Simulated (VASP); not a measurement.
# MnAl6 (Cmcm) in VASP: single point with PBEsol

Aim: the single point of MnAl6 with PBEsol.

Everything below comes from runs of VASP 6.6.1. Logs are shortened: lines on timing, memory, paths and dates and some standing lists are left out, and cuts for length are marked.

**1. The cell of the first run**

Symmetry: Cmcm, No. 63, orthorhombic system. The conventional cell has a = 7.717 Å, b = 6.615 Å, c = 9.058 Å, α = 90.00°, β = 90.00°, γ = 90.00°. Mn (site symmetry m2m) has 10 Al at 2.47 to 2.70 Å within 3.3 Å. Within 3.4 Å of Al (site symmetry m) lie 2 Mn at 2.59 to 2.70 Å and 9 Al at 2.83 to 3.08 Å. Within 3.5 Å of Al (site symmetry 2) lie 2 Mn at 2.64 Å and 9 Al at 2.64 to 2.92 Å. Al (site symmetry m) has 1 Mn at 2.47 Å and 10 Al at 2.60 to 3.08 Å within 3.3 Å.

**2. Single point, PBEsol (volume scaled by 1.10, then relaxed in part)**

INCAR reads:

```
PREC = Accurate
ENCUT = 520
EDIFF = 1E-6
ISMEAR = 0
SIGMA = 0.1
LREAL = False
LASPH = True
NELM = 60
ALGO = Fast
ISIF = 2
LWAVE = False
LCHARG = False
GGA = PS
NBANDS = 44
```

KPOINTS reads:

```
Automatic mesh
0
Gamma
  8 8 4
```

POSCAR reads:

```
MnAl6
1.0
    3.8582966785     -3.3075875112      0.0000000000
    3.8582966785      3.3075875112      0.0000000000
    0.0000000000      0.0000000000      9.0580378400
Mn Al
2 12
Direct
    0.4520999087      0.5479000913      0.7500000000
    0.5479000913      0.4520999087      0.2500000000
    0.5956433106      0.0369908535      0.7500000000
    0.4043566894      0.9630091465      0.2500000000
    0.3286241968      0.3286241968      0.0000000000
    0.6713758032      0.6713758032      0.5000000000
    0.6713758032      0.6713758032      0.0000000000
    0.3286241968      0.3286241968      0.5000000000
    0.8611402635      0.1388597365      0.1017294120
    0.1388597365      0.8611402635      0.6017294120
    0.8611402635      0.1388597365      0.3982705880
    0.1388597365      0.8611402635      0.8982705880
    0.0369908535      0.5956433106      0.2500000000
    0.9630091465      0.4043566894      0.7500000000
```

Potentials or basis: VASP PAW PBE potentials, release 64 (Mn_pv, Al).

Run with:

```
cat potpaw_PBE.64/Mn_pv/POTCAR potpaw_PBE.64/Al/POTCAR > POTCAR
mpirun -np 1 vasp_std > vasp.out
```

OUTCAR:

```text
PREC = Accurate
   ENCUT = 520
   EDIFF = 1E-6
   ISMEAR = 0
   LREAL = False
   LASPH = True
   NELM = 60
   ISIF = 2
   GGA = PS

 ion  position               nearest neighbor table
   1  0.452  0.548  0.750-  10 2.47  12 2.47  14 2.59   3 2.59   8 2.64   5 2.64   6 2.64   7 2.64
                            14 2.70   3 2.70
   2  0.548  0.452  0.250-   9 2.47  11 2.47   4 2.59  13 2.59   8 2.64   5 2.64   6 2.64   7 2.64
                            13 2.70   4 2.70
   3  0.596  0.037  0.750-   1 2.59   1 2.70  14 2.83   7 2.92   6 2.92   8 2.92   5 2.92  12 2.94
                            10 2.94  12 3.08  10 3.08
   4  0.404  0.963  0.250-   2 2.59   2 2.70  13 2.83   5 2.92   8 2.92   7 2.92   6 2.92   9 2.94
                            11 2.94   9 3.08  11 3.08
   5  0.329  0.329  0.000-   1 2.64   2 2.64   7 2.64   9 2.85  12 2.85  12 2.88   9 2.88   4 2.92
                            14 2.92  13 2.92   3 2.92
   6  0.671  0.671  0.500-   1 2.64   2 2.64   8 2.64  10 2.85  11 2.85  11 2.88  10 2.88   3 2.92
                            13 2.92   4 2.92  14 2.92
   7  0.671  0.671  0.000-   1 2.64   2 2.64   5 2.64   9 2.85  12 2.85   9 2.88  12 2.88   3 2.92
                            13 2.92   4 2.92  14 2.92
   8  0.329  0.329  0.500-   1 2.64   2 2.64   6 2.64  10 2.85  11 2.85  10 2.88  11 2.88   4 2.92
                            14 2.92  13 2.92   3 2.92
   9  0.861  0.139  0.102-   2 2.47  12 2.60  11 2.69   5 2.85   7 2.85   7 2.88   5 2.88  13 2.94
                             4 2.94  13 3.08   4 3.08
  10  0.139  0.861  0.602-   1 2.47  11 2.60  12 2.69   6 2.85   8 2.85   6 2.88   8 2.88  14 2.94
                             3 2.94  14 3.08   3 3.08
  11  0.861  0.139  0.398-   2 2.47  10 2.60   9 2.69   6 2.85   8 2.85   6 2.88   8 2.88  13 2.94
                             4 2.94  13 3.08   4 3.08
  12  0.139  0.861  0.898-   1 2.47   9 2.60  10 2.69   5 2.85   7 2.85   7 2.88   5 2.88  14 2.94
                             3 2.94  14 3.08   3 3.08
  13  0.037  0.596  0.250-   2 2.59   2 2.70   4 2.83   6 2.92   7 2.92   5 2.92   8 2.92   9 2.94
                            11 2.94   9 3.08  11 3.08
  14  0.963  0.404  0.750-   1 2.59   1 2.70   3 2.83   8 2.92   5 2.92   6 2.92   7 2.92  12 2.94
                            10 2.94  12 3.08  10 3.08

  LATTYP: Found a base centered orthorhombic cell.
 ALAT       =     6.6151750224
 B/A-ratio  =     1.1664987443
 C/A-ratio  =     1.3692816606

  Lattice vectors:

 A1 = (  -3.8582966785,  -3.3075875112,   0.0000000000)
 A2 = (   3.8582966785,  -3.3075875112,   0.0000000000)
 A3 = (   0.0000000000,   0.0000000000,   9.0580378400)

Analysis of symmetry for initial positions (statically):
=====================================================================
 Subroutine PRICEL returns:
 Original cell was already a primitive cell.

 Routine SETGRP: Setting up the symmetry group for a
 base centered orthorhombic supercell.

 Subroutine GETGRP returns: Found  8 space group operations
 (whereof  4 operations were pure point group operations)
 out of a pool of  8 trial point group operations.

The static configuration has the point symmetry C_2h.
 The point group associated with its full space group is D_2h.

Analysis of symmetry for dynamics (positions and initial velocities):
=====================================================================
 Subroutine PRICEL returns:
 Original cell was already a primitive cell.

 Routine SETGRP: Setting up the symmetry group for a
 base centered orthorhombic supercell.

 Subroutine GETGRP returns: Found  8 space group operations
 (whereof  4 operations were pure point group operations)
 out of a pool of  8 trial point group operations.

The dynamic configuration has the point symmetry C_2h.
 The point group associated with its full space group is D_2h.

 Subroutine INISYM returns: Found  8 space group operations
 (whereof  4 operations are pure point group operations),
 and found     1 'primitive' translations

----------------------------------------------------------------------------------------

                                     Primitive cell

  volume of cell :     231.1911

  direct lattice vectors                    reciprocal lattice vectors
     3.858296678 -3.307587511  0.000000000     0.129590864 -0.151167580  0.000000000
     3.858296678  3.307587511  0.000000000     0.129590864  0.151167580  0.000000000
[... 57 lines left out ...]
     0.000000000  0.000000000  0.000000000

 Subroutine IBZKPT returns following result:
 ===========================================

 Found     63 irreducible k-points:

 Following reciprocal coordinates:
            Coordinates               Weight
  0.000000  0.000000  0.000000      1.000000
  0.125000 -0.000000  0.000000      4.000000
  0.250000 -0.000000  0.000000      4.000000
  0.375000  0.000000  0.000000      4.000000
  0.500000 -0.000000  0.000000      2.000000
  0.125000  0.125000  0.000000      2.000000
[... 16 lines left out ...]
  0.125000 -0.000000  0.250000      8.000000
  0.250000 -0.000000  0.250000      8.000000
 [... further k-points ...]
   k-points           NKPTS =     63   k-points in BZ     NKDIM =     63   number of bands    NBANDS=     44
   number of dos      NEDOS =    301   number of ions     NIONS =     14
   total plane-waves  NPLWV = 112000
   dimension x,y,z NGX =    40 NGY =   40 NGZ =   70
   dimension x,y,z NGXF=    80 NGYF=   80 NGZF=  140
   ions per type =               2  12
   NGX,Y,Z   is equivalent  to a cutoff of  13.09, 13.09, 12.85 a.u.
   NGXF,Y,Z  is equivalent  to a cutoff of  26.17, 26.17, 25.69 a.u.
 SYSTEM =  unknown system
   PREC   = accura    normal or accurate (medium, high low for compatibility)
   ISTART =      0    job   : 0-new  1-cont  2-samecut
   ICHARG =      2    charge: 1-file 2-atom 10-const
   ISPIN  =      1    spin polarized calculation?
   LNONCOLLINEAR =      F non collinear calculations
   LSORBIT =      F    spin-orbit coupling
   LASPH  =      T    aspherical Exc in radial PAW
   ENCUT  =  520.0 eV  38.22 Ry    6.18 a.u.   9.45  9.45 16.84*2*pi/ulx,y,z
   NELM   =     60;   NELMIN=  2; NELMDL= -5     # of ELM steps
   EDIFF  = 0.1E-05   stopping-criterion for ELM
   LREAL  =      F    real-space projection
   EDIFFG = 0.1E-04   stopping-criterion for IOM
   NSW    =      0    number of steps for IOM
   IBRION =     -1    ionic relax: 0-MD 1-quasi-New 2-CG
   NFREE  =      0    steps in history (QN), initial steepest desc. (CG)
   ISIF   =      2    stress and relaxation
   ISYM   =      2    0-nonsym 1-usesym 2-fastsym
   POTIM  = 0.5000    time-step for ionic-motion
   TEBEG  =    0.0;   TEEND  =   0.0 temperature during run
   PSTRESS=    0.0 pullay stress
   NELECT =      62.0000    total number of electrons
   NUPDOWN=      -1.0000    fix difference up-down
   EMIN   =  10.00;   EMAX   =-10.00  energy-range for DOS
   EFERMI =   0.00;   METHOD = LEGACY
   ISMEAR =     0;   SIGMA  =   0.10  broadening in eV -4-tet -1-fermi 0-gaus
   EFERMI_NEDOS =   21; number of points for ismear=-14 and -15
   IALGO  =     68    algorithm
   IMIX   =      4    mixing-type and parameters
     AMIX     =   0.40;   BMIX     =  1.00
     AMIX_MAG =   1.60;   BMIX_MAG =  1.00
  volume/ion in A,a.u.               =      16.51       111.44
  Fermi-wavevector in a.u.,A,eV,Ry     =   1.055719  1.995020 15.164275  1.114543
  Thomas-Fermi vector in A             =   2.190928
   LORBIT       =      0    0 simple, 1 ext, 2 COOP (PROOUT), +10 PAW based schemes
   GGA     = PS    functional components
   LHFCALC =     F    Hartree Fock is set to
   AEXX    =    0.0000 exact exchange contribution
   IVDW    =     0    specifies the selected vdW correction
   LEPSILON=     F    determine dielectric tensor
   LRPA    =     F    only Hartree local field effects (RPA)
 non-spin polarized calculation
 RMM-DIIS sequential band-by-band and
 Gauss-broadening in eV      SIGMA  =   0.10
  energy-cutoff  :      520.00
  volume of cell :      231.19
 maximum number of plane-waves:      6266
 NGX is ok and might be reduce to    40
   NGX = 19   NGY = 19   NGZ = 33

 number of electron      61.9999997 magnetization

 Free energy of the ion-electron system (eV)
  ---------------------------------------------------
  ext. energy  EPLUGINS =         0.00000000
  ---------------------------------------------------
  free energy    TOTEN  =       -70.35107627 eV

  energy without entropy =      -70.33284107  energy(sigma->0) =      -70.34195867

 E-fermi :   7.4352     XC(G=0): -10.4127

 val. band max:        7.4249421756   @ k =  -0.3750   0.1250   0.0000
 cond. band min:       7.4515049810   @ k =   0.5000   0.3750   0.5000
 fundamental gap:      0.0265628054
 Fermi energy:         7.4352279499

 k-point     1 :       0.0000    0.0000    0.0000
  band No.  band energies     occupation
      1     -39.8380      2.00000
      2     -39.8380      2.00000
      3     -39.8202      2.00000
      4     -39.8201      2.00000
      5     -39.8060      2.00000
      6     -39.8057      2.00000
[... 1093 lines left out ...]
     42       9.9006      0.00000
     43      10.0864      0.00000

 [... further k-points ...]

 [bands above 43 left out]

------------------------ aborting loop because EDIFF is reached ----------------------------------------

  FORCE on cell =-STRESS in cart. coord.  units (eV):
  Direction    XX          YY          ZZ          XY          YZ          ZX
  --------------------------------------------------------------------------------------
  -------------------------------------------------------------------------------------
  Total      -12.1279111    -12.1220822    -12.1501300      0.0000000      0.0000000      0.0000000
  in kB      -84.0476351    -84.0072402    -84.2016141      0.0000000      0.0000000      0.0000000
  external PRESSURE =     -84.0854965 kB  Pullay stress =       0.0000000 kB

 VOLUME and BASIS-vectors are now :
 -----------------------------------------------------------------------------
  energy-cutoff  :      520.00
  volume of cell :      231.19
      direct lattice vectors                 reciprocal lattice vectors
     3.858296678 -3.307587511  0.000000000     0.129590864 -0.151167580  0.000000000
     3.858296678  3.307587511  0.000000000     0.129590864  0.151167580  0.000000000
     0.000000000  0.000000000  9.058037840     0.000000000  0.000000000  0.110399186

 POSITION                                       TOTAL-FORCE (eV/Angst)
 -----------------------------------------------------------------------------------
      3.85830      0.31687      6.79353         0.000000     -0.002316     -0.000000
      3.85830     -0.31687      2.26451         0.000000      0.002316      0.000000
      2.44089     -1.84779      6.79353         0.000888      0.000517      0.000000
      5.27570      1.84779      2.26451        -0.000888     -0.000517      0.000000
      2.53586      0.00000      0.00000        -0.012622      0.000000      0.000000
      5.18073      0.00000      4.52902         0.012622      0.000000      0.000000
      5.18073      0.00000      0.00000         0.012622      0.000000      0.000000
      2.53586      0.00000      4.52902        -0.012622      0.000000     -0.000000
      3.85830     -2.38901      0.92147         0.000000      0.004414      0.007695
      3.85830      2.38901      5.45049         0.000000     -0.004414      0.007695
      3.85830     -2.38901      3.60755         0.000000      0.004414     -0.007695
      3.85830      2.38901      8.13657         0.000000     -0.004414     -0.007695
      2.44089      1.84779      2.26451         0.000888     -0.000517      0.000000
      5.27570     -1.84779      6.79353        -0.000888      0.000517      0.000000
 -----------------------------------------------------------------------------------
    total drift:                               -0.000000      0.000000      0.000000

  FREE ENERGIE OF THE ION-ELECTRON SYSTEM (eV)
  ---------------------------------------------------
  free  energy   TOTEN  =       -70.3510762694 eV

  energy  without entropy=      -70.3328410676  energy(sigma->0) =      -70.34195867
```

It took 8.5 min on 1 thread of Intel Xeon Platinum 8559C (Emerald Rapids), shared host; peak memory 0.64 GiB.

Results:

| Quantity | Value |
| --- | --- |
| Free energy | -70.3511 eV |
| Pressure | -8.4 GPa |
| Largest force | 0.013 eV/Å |
| Band gap on the k mesh | zero (band 31 reaches 7.98 eV, above the bottom of band 32 at 6.83 eV) |

Forces in eV/Å, atoms in the order of the input:
```
Mn   0.000 -0.002  0.000
Mn   0.000  0.002  0.000
Al   0.001  0.001  0.000
Al  -0.001 -0.001  0.000
Al  -0.013  0.000  0.000
Al   0.013  0.000  0.000
Al   0.013  0.000  0.000
Al  -0.013  0.000  0.000
Al   0.000  0.004  0.008
Al   0.000 -0.004  0.008
Al   0.000  0.004 -0.008
Al   0.000 -0.004 -0.008
Al   0.001 -0.001  0.000
Al  -0.001  0.001  0.000
```

Caveat: the PAW data sets were made with another functional, which shifts forces and pressure a little. Spin polarisation is off, so any magnetic state and its effect on volume and gap are missing.
